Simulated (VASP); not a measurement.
# Ti3Pt: the relaxed cell at several levels, part 3 of 3

Aim: relax Ti3Pt at several levels and hold each cell against experiment. The start is a cell from a database of measured crystal structures.

VASP 6.6.1, plane waves and PAW; the level of theory is named at each step.

Still holding for the runs below: The k-mesh is coarse for a metal.

So far. Step 4 (Relaxation with r2SCAN): It ends at 15.87 Å³/atom, -0.2 % from the start, with 0.01 GPa left. The conventional cell has a = 5.026 Å. Step 5 (Relaxation with r2SCAN + rVV10): It ends at 15.76 Å³/atom, -0.9 % from the start, with 0.02 GPa left. The conventional cell has a = 5.014 Å. Against plain r2SCAN, the dispersion term moves a by -0.2 %.

### Step 6. Relaxation with rev-vdW-DF2

This step: rev-vdW-DF2; plane waves and PAW (Ti_sv, Pt) (VASP 6.6.1).

rev-vdW-DF2 revises the exchange of vdW-DF2 for solids.

File INCAR:

```
SYSTEM = Ti3Pt
PREC = Accurate
ENCUT = 520
EDIFF = 1E-06
NELM = 100
ISMEAR = -1
SIGMA = 0.05
LREAL = .FALSE.
ALGO = Normal
GGA = MK
AGGAC = 0
LUSE_VDW = .TRUE.
PARAM1 = 0.1234
PARAM2 = 0.711357
ZAB_VDW = -1.8867
LASPH = .TRUE.
NBANDS = 57
LORBIT = 11
LWAVE = .FALSE.
LCHARG = .FALSE.
KPAR = 8
IBRION = 2
NSW = 60
ISIF = 3
EDIFFG = -0.01
```

File POSCAR:

```
Ti3Pt
1.0
    5.0300000000      0.0000000000      0.0000000000
    0.0000000000      5.0300000000      0.0000000000
    0.0000000000      0.0000000000      5.0300000000
Ti Pt
6 2
Direct
    0.2500000000      0.0000000000      0.5000000000
    0.5000000000      0.7500000000      0.0000000000
    0.7500000000      0.0000000000      0.5000000000
    0.5000000000      0.2500000000      0.0000000000
    0.0000000000      0.5000000000      0.7500000000
    0.0000000000      0.5000000000      0.2500000000
    0.0000000000      0.0000000000      0.0000000000
    0.5000000000      0.5000000000      0.5000000000
```

File KPOINTS:

```
Automatic mesh
0
Gamma
4 4 4
0 0 0
```

PAW data sets: Ti_sv and Pt (PBE family, release 64).

The run is started by

```sh
$ mpirun -np 8 vasp_std
```

The program printed:

```text
[banner, memory and clock lines left out]
running    8 mpi-ranks, on    1 nodes
[...]
[... a notice as in an earlier step ...]

 [... a notice as in an earlier step ...]

 [... a notice as in an earlier step ...]

 LDA part: xc-table for (Slater+PW92), standard interpolation
 POSCAR, INCAR and KPOINTS ok, starting setup
[...]
entering main loop
       N       E                     dE             d eps       ncg     rms          rms(c)
DAV:   1     0.131892480451E+04    0.13189E+04   -0.45014E+04  1156   0.198E+03
DAV:   2     0.136492683208E+03   -0.11824E+04   -0.11512E+04  1140   0.608E+02
DAV:   3    -0.297865200971E+02   -0.16628E+03   -0.15989E+03  1704   0.194E+02
DAV:   4    -0.509253229804E+02   -0.21139E+02   -0.20584E+02  1704   0.616E+01
[...]
DAV:  12    -0.452302617764E+02   -0.33286E-04   -0.59450E-04  1510   0.139E-01    0.208E-02
DAV:  13    -0.452302347990E+02    0.26977E-04   -0.32632E-05  1615   0.381E-02    0.684E-03
DAV:  14    -0.452302352884E+02   -0.48939E-06   -0.24091E-06  1056   0.101E-02
[...]
DAV:  11    -0.452231057493E+02   -0.12460E-05   -0.91599E-06  1258   0.110E-02    0.281E-03
DAV:  12    -0.452231059713E+02   -0.22202E-06   -0.72832E-07   711   0.462E-03
   2 F= -.45223106E+02 E0= -.45182483E+02  d E =0.712932E-02
 trial-energy change:    0.007129  1 .order    0.008417   -0.048394    0.065228
 step:   0.4427(harm=  0.4259)  dis= 0.00000  next Energy=   -45.241059 (dE=-0.108E-01)
[...]
N       E                     dE             d eps       ncg     rms          rms(c)
DAV:   1    -0.455267197964E+02   -0.30361E+00   -0.74629E+00  1380   0.208E+01    0.424E+00
DAV:   2    -0.452617429950E+02    0.26498E+00   -0.14517E+00  1452   0.746E+00    0.163E+00
DAV:   3    -0.452332952285E+02    0.28448E-01   -0.21720E-01  1438   0.223E+00    0.539E-01
DAV:   4    -0.452356139061E+02   -0.23187E-02   -0.61748E-02  1530   0.116E+00    0.300E-01
[...]
DAV:   8    -0.452412175726E+02   -0.12953E-03   -0.62239E-04  1723   0.670E-02    0.823E-03
DAV:   9    -0.452412249757E+02   -0.74030E-05   -0.48433E-05  1504   0.237E-02    0.784E-03
DAV:  10    -0.452412248705E+02    0.10516E-06   -0.72704E-06  1149   0.120E-02
   3 F= -.45241225E+02 E0= -.45199652E+02  d E =-.109896E-01
[...]
reached required accuracy - stopping structural energy minimisation
```

The job ended after 3.5 min (8 MPI ranks of Intel Xeon 6975P-C (Granite Rapids), shared host; peak memory 5.2 GiB; 23 min of CPU time).

OUTCAR, selected parts (step 6):

```text
  Total        0.0093697      0.0093697      0.0093697      0.0000000      0.0000000     -0.0000000
  in kB        0.1195178      0.1195178      0.1195178      0.0000000      0.0000000     -0.0000000
  external PRESSURE =       0.1195178 kB  Pullay stress =       0.0000000 kB

 POSITION                                       TOTAL-FORCE (eV/Angst)
 -----------------------------------------------------------------------------------
      1.25201     -0.00000      2.50402        -0.000000     -0.000000     -0.000000
      2.50402      3.75603      0.00000        -0.000000      0.000000     -0.000000
      3.75603     -0.00000      2.50402         0.000000     -0.000000      0.000000
      2.50402      1.25201      0.00000         0.000000      0.000000      0.000000
     -0.00000      2.50402      3.75603        -0.000000      0.000000     -0.000000
     -0.00000      2.50402      1.25201         0.000000      0.000000      0.000000
      0.00000      0.00000      0.00000         0.000000      0.000000      0.000000
      2.50402      2.50402      2.50402         0.000000      0.000000      0.000000
 -----------------------------------------------------------------------------------
    total drift:                                0.000000     -0.000000      0.000000

  FREE ENERGIE OF THE ION-ELECTRON SYSTEM (eV)
  ---------------------------------------------------
  free  energy   TOTEN  =       -45.2412248705 eV

  energy  without entropy=      -45.1580793869  energy(sigma->0) =      -45.19965213

[... 2 parts as in an earlier step ...]

[... 2 further parts left out ...]
[key lines of the parts left out:]
E-fermi :   9.4568
```

It ends at 15.70 Å³/atom, -1.3 % from the start, with 0.01 GPa left. The conventional cell has a = 5.008 Å.

### Step 7. Relaxation with optB88-vdW

This step: optB88-vdW; plane waves and PAW (Ti_sv, Pt) (VASP 6.6.1).

optB88-vdW pairs nonlocal correlation with a B88-type exchange refitted to the binding of molecular dimers.

INCAR, as its differences from that of step 6:

```diff
@@ -9,8 +9,7 @@
 ALGO = Normal
-GGA = MK
+GGA = BO
 AGGAC = 0
 LUSE_VDW = .TRUE.
-PARAM1 = 0.1234
-PARAM2 = 0.711357
-ZAB_VDW = -1.8867
+PARAM1 = 0.1833333333
+PARAM2 = 0.22
 LASPH = .TRUE.
```

POSCAR is that of step 6.

KPOINTS is that of step 6.

The run is started by

```sh
$ mpirun -np 8 vasp_std
```

The program printed:

```text
[... set-up lines as in an earlier step ...]
 entering main loop
       N       E                     dE             d eps       ncg     rms          rms(c)
DAV:   1     0.132331675570E+04    0.13233E+04   -0.45113E+04  1156   0.199E+03
DAV:   2     0.141329362377E+03   -0.11820E+04   -0.11507E+04  1140   0.608E+02
DAV:   3    -0.248850087336E+02   -0.16621E+03   -0.15977E+03  1704   0.194E+02
DAV:   4    -0.461392298580E+02   -0.21254E+02   -0.20690E+02  1704   0.616E+01
[...]
DAV:  12    -0.412207327676E+02   -0.21671E-04   -0.54334E-04  1494   0.133E-01    0.183E-02
DAV:  13    -0.412207086733E+02    0.24094E-04   -0.30276E-05  1576   0.367E-02    0.623E-03
DAV:  14    -0.412207082353E+02    0.43804E-06   -0.20367E-06   968   0.914E-03
   1 F= -.41220708E+02 E0= -.41177074E+02  d E =-.412207E+02
[...]
N       E                     dE             d eps       ncg     rms          rms(c)
DAV:   1    -0.412245126572E+02   -0.38040E-02   -0.97521E-02  1389   0.234E+00    0.485E-01
[...]
DAV:   9    -0.412207194840E+02   -0.83704E-07   -0.66707E-07   711   0.495E-03
   2 F= -.41220719E+02 E0= -.41177197E+02  d E =-.112487E-04
 trial-energy change:   -0.000011  1 .order   -0.000004   -0.000197    0.000189
 step:   0.5383(harm=  0.5104)  dis= 0.00000  next Energy=   -41.220762 (dE=-0.542E-04)
[...]
N       E                     dE             d eps       ncg     rms          rms(c)
DAV:   1    -0.412215859154E+02   -0.86652E-03   -0.20800E-02  1379   0.108E+00    0.225E-01
DAV:   2    -0.412208334128E+02    0.75250E-03   -0.41175E-03  1460   0.394E-01    0.853E-02
DAV:   3    -0.412207544377E+02    0.78975E-04   -0.61066E-04  1481   0.117E-01    0.296E-02
DAV:   4    -0.412207576728E+02   -0.32351E-05   -0.17827E-04  1527   0.627E-02    0.164E-02
DAV:   5    -0.412207613226E+02   -0.36497E-05   -0.25417E-05  1338   0.177E-02    0.695E-03
DAV:   6    -0.412207688383E+02   -0.75157E-05   -0.27084E-05  1302   0.139E-02    0.986E-03
DAV:   7    -0.412207708989E+02   -0.20606E-05   -0.31975E-06   932   0.823E-03    0.287E-03
DAV:   8    -0.412207713658E+02   -0.46689E-06   -0.23302E-06   964   0.619E-03
   3 F= -.41220771E+02 E0= -.41177197E+02  d E =-.631305E-04
[...]
reached required accuracy - stopping structural energy minimisation
```

Elapsed: 3.1 min, on 8 MPI ranks; peak memory 5.2 GiB; 20 min of CPU time.

From OUTCAR (step 7):

```text
  Total        0.0071364      0.0071364      0.0071364      0.0000000      0.0000000     -0.0000000
  in kB        0.0899347      0.0899347      0.0899347      0.0000000      0.0000000     -0.0000000
  external PRESSURE =       0.0899347 kB  Pullay stress =       0.0000000 kB

 POSITION                                       TOTAL-FORCE (eV/Angst)
 -----------------------------------------------------------------------------------
      1.25707      0.00000      2.51415        -0.000000      0.000000     -0.000000
      2.51415      3.77122      0.00000         0.000000     -0.000000      0.000000
      3.77122      0.00000      2.51415         0.000000     -0.000000      0.000000
      2.51415      1.25707     -0.00000        -0.000000      0.000000     -0.000000
      0.00000      2.51415      3.77122        -0.000000     -0.000000     -0.000000
      0.00000      2.51415      1.25707         0.000000     -0.000000      0.000000
      0.00000      0.00000      0.00000        -0.000000      0.000000      0.000000
      2.51415      2.51415      2.51415        -0.000000      0.000000      0.000000
 -----------------------------------------------------------------------------------
    total drift:                               -0.000000     -0.000000      0.000000

  FREE ENERGIE OF THE ION-ELECTRON SYSTEM (eV)
  ---------------------------------------------------
  free  energy   TOTEN  =       -41.2207713658 eV

  energy  without entropy=      -41.1336234738  energy(sigma->0) =      -41.17719742

[... 2 parts as in an earlier step ...]

[... 2 further parts left out ...]
[key lines of the parts left out:]
E-fermi :   9.3109
```

It ends at 15.89 Å³/atom, -0.1 % from the start, with 0.01 GPa left. The conventional cell has a = 5.028 Å.

### Step 8. Relaxation with BLYP + D3(BJ)

This step: BLYP with D3(BJ); plane waves and PAW (Ti_sv, Pt) (VASP 6.6.1).

BLYP comes from molecular chemistry and underbinds dense solids. A dispersion term adds the long-range attraction that semilocal functionals lack. D3 with Becke-Johnson damping keeps a finite attraction at short range.

File INCAR:

```
SYSTEM = Ti3Pt
PREC = Accurate
ENCUT = 520
EDIFF = 1E-06
NELM = 100
ISMEAR = -1
SIGMA = 0.05
LREAL = .FALSE.
ALGO = Normal
GGA = B5
ALDAX = 1
AGGAX = 1
AGGAC = 1
ALDAC = 0
IVDW = 12
VDW_S6 = 1
VDW_S8 = 2.6996
VDW_A1 = 0.4298
VDW_A2 = 4.2359
NBANDS = 57
LASPH = .TRUE.
LORBIT = 11
LWAVE = .FALSE.
LCHARG = .FALSE.
KPAR = 8
IBRION = 2
NSW = 60
ISIF = 3
EDIFFG = -0.01
```

POSCAR is that of step 7.

KPOINTS is that of step 7.

The run is started by

```sh
$ mpirun -np 8 vasp_std
```

The program printed:

```text
[banner, memory and clock lines left out]
running    8 mpi-ranks, on    1 nodes
[...]
[... a notice as in an earlier step ...]

 [... a notice as in an earlier step ...]

 LDA part: xc-table for (Slater(with rela. corr.)+VWN5), standard interpolation
 POSCAR, INCAR and KPOINTS ok, starting setup
[...]
entering main loop
       N       E                     dE             d eps       ncg     rms          rms(c)
DAV:   1     0.130898844267E+04    0.13090E+04   -0.45141E+04  1156   0.199E+03
DAV:   2     0.126311801968E+03   -0.11827E+04   -0.11516E+04  1140   0.608E+02
DAV:   3    -0.393209088865E+02   -0.16563E+03   -0.15909E+03  1704   0.193E+02
DAV:   4    -0.605826694718E+02   -0.21262E+02   -0.20706E+02  1720   0.616E+01
[...]
DAV:  14    -0.558595886429E+02    0.30901E-05   -0.31238E-06   999   0.124E-02    0.423E-03
DAV:  15    -0.558595897788E+02   -0.11359E-05   -0.41748E-07   840   0.442E-03    0.934E-04
DAV:  16    -0.558595898656E+02   -0.86760E-07   -0.15894E-07   792   0.312E-03
   1 F= -.68594742E+02 E0= -.68549596E+02  d E =-.685947E+02
[... from here on, the cycles between the ionic steps are left out ...]
   2 F= -.68341835E+02 E0= -.68303748E+02  d E =0.252907E+00
   3 F= -.68841081E+02 E0= -.68798725E+02  d E =-.246340E+00
   4 F= -.68841196E+02 E0= -.68798893E+02  d E =-.246454E+00
[...]
reached required accuracy - stopping structural energy minimisation
```

Wall time 99 s (8 MPI ranks); peak memory 2.6 GiB.

From OUTCAR (step 8):

```text
 Edisp (eV)  -13.57136

 Edisp (eV)  -13.58968

  Total      -0.02099    -0.02099    -0.02099     0.00000     0.00000    -0.00000
  in kB      -0.28110    -0.28110    -0.28110     0.00000     0.00000    -0.00000
  external pressure =       -0.28 kB  Pullay stress =        0.00 kB

 POSITION                                       TOTAL-FORCE (eV/Angst)
 -----------------------------------------------------------------------------------
      1.23193      0.00000      2.46387         0.000000     -0.000000      0.000000
      2.46387      3.69580      4.92773         0.000000      0.000000     -0.000000
      3.69580      4.92773      2.46387        -0.000000     -0.000000     -0.000000
      2.46387      1.23193      4.92773        -0.000000     -0.000000     -0.000000
      0.00000      2.46387      3.69580         0.000000      0.000000      0.000000
      0.00000      2.46387      1.23193         0.000000     -0.000000     -0.000000
      4.92773      4.92773      0.00000         0.000000      0.000000      0.000000
      2.46387      2.46387      2.46387         0.000000      0.000000      0.000000
 -----------------------------------------------------------------------------------
    total drift:                                0.000000      0.000000     -0.000000

  FREE ENERGIE OF THE ION-ELECTRON SYSTEM (eV)
  ---------------------------------------------------
  free  energy   TOTEN  =       -68.8411956776 eV

  energy  without entropy=      -68.7565900053  energy(sigma->0) =      -68.79889284

[... 2 parts as in an earlier step ...]

[... 2 further parts left out ...]
[key lines of the parts left out:]
E-fermi :  10.7070
```

Dispersion corrections of this kind ignore metallic screening and tend to overbind metals.

It ends at 14.96 Å³/atom, -6.0 % from the start, with -0.03 GPa left. The conventional cell has a = 4.928 Å.

### Step 9. The cells as a table

This step: relaxed cells at several levels; plane waves and PAW (VASP 6.6.1).

This step runs nothing: it gathers the runs above.

Lengths are those of the conventional cell; cost is the wall time of each run, as given at its step, times its ranks, without the set-up around it. Results by level, by row:

```csv
level,volume (Å³/atom),change from the start (%),a (Å),cost (core minutes)
LDA,15.03,-5.5,4.936,5.07
PBEsol,15.42,-3,4.979,4.8
r2SCAN,15.87,-0.2,5.026,11.9
r2SCAN + rVV10,15.76,-0.9,5.014,37.6
rev-vdW-DF2,15.7,-1.3,5.008,28.1
optB88-vdW,15.89,-0.1,5.028,24.9
BLYP + D3(BJ),14.96,-6,4.928,13.2
```

### Step 10. Summary of results

```json
{
  "volume, LDA": "15.03 Å³/atom",
  "volume, PBEsol": "15.42 Å³/atom",
  "volume, r2SCAN": "15.87 Å³/atom",
  "volume, r2SCAN + rVV10": "15.76 Å³/atom",
  "volume, rev-vdW-DF2": "15.70 Å³/atom",
  "volume, optB88-vdW": "15.89 Å³/atom",
  "volume, BLYP + D3(BJ)": "14.96 Å³/atom"
}
```

In words: For Ti3Pt the levels give volumes between 14.96 Å³/atom (BLYP + D3(BJ)) and 15.89 Å³/atom (optB88-vdW), a spread of 6.2 %, while the cost of the finished runs spans a factor of 7.8. Against the volume of the start, a cell from experiment, optB88-vdW comes nearest (-0.1 %) and BLYP + D3(BJ) lies farthest (-6.0 %); thermal expansion is in that cell alone. Within 2 % of it: r2SCAN, r2SCAN + rVV10, rev-vdW-DF2 and optB88-vdW. The costs hold the number of ionic steps as well as the price of the functional. Adding rVV10 to r2SCAN changes the volume by -0.7 % (a by -0.2 %). Pairwise corrections of the D and TS kind ignore the screening in a metal, so they may overbind here. Within 0.02 Å all end in space group Pm-3n; the runs can't lower the symmetry of the start. The k-sampling is coarse for a metal, so the Fermi level, pressures and the shape of the cell carry errors. Spin-orbit coupling is left out. Each is a single relaxation on the plane waves of the start cell, so larger changes of volume carry a basis-set error that was not tested here. Zero-point and thermal expansion are not included.

[Lines on the potential files, build, host, timing and source positions are cut from VASP's logs without a mark.]

[Logs are printed without paths, hosts, clocks, repeated set-up lines and the standing remarks that a program may print on its own settings, such as how far it seeks lower states.]

[Hosts, paths, dates, database ids (printed as entryN), source tags and the programs' standing remarks are cut or masked in the printed files.]

[A measured line is paired with the nearest computed mode of its activity, which favours agreement.]

[In band tables of VASP the shares of atoms and orbitals are scaled to a sum of 1 inside the atoms' spheres.]
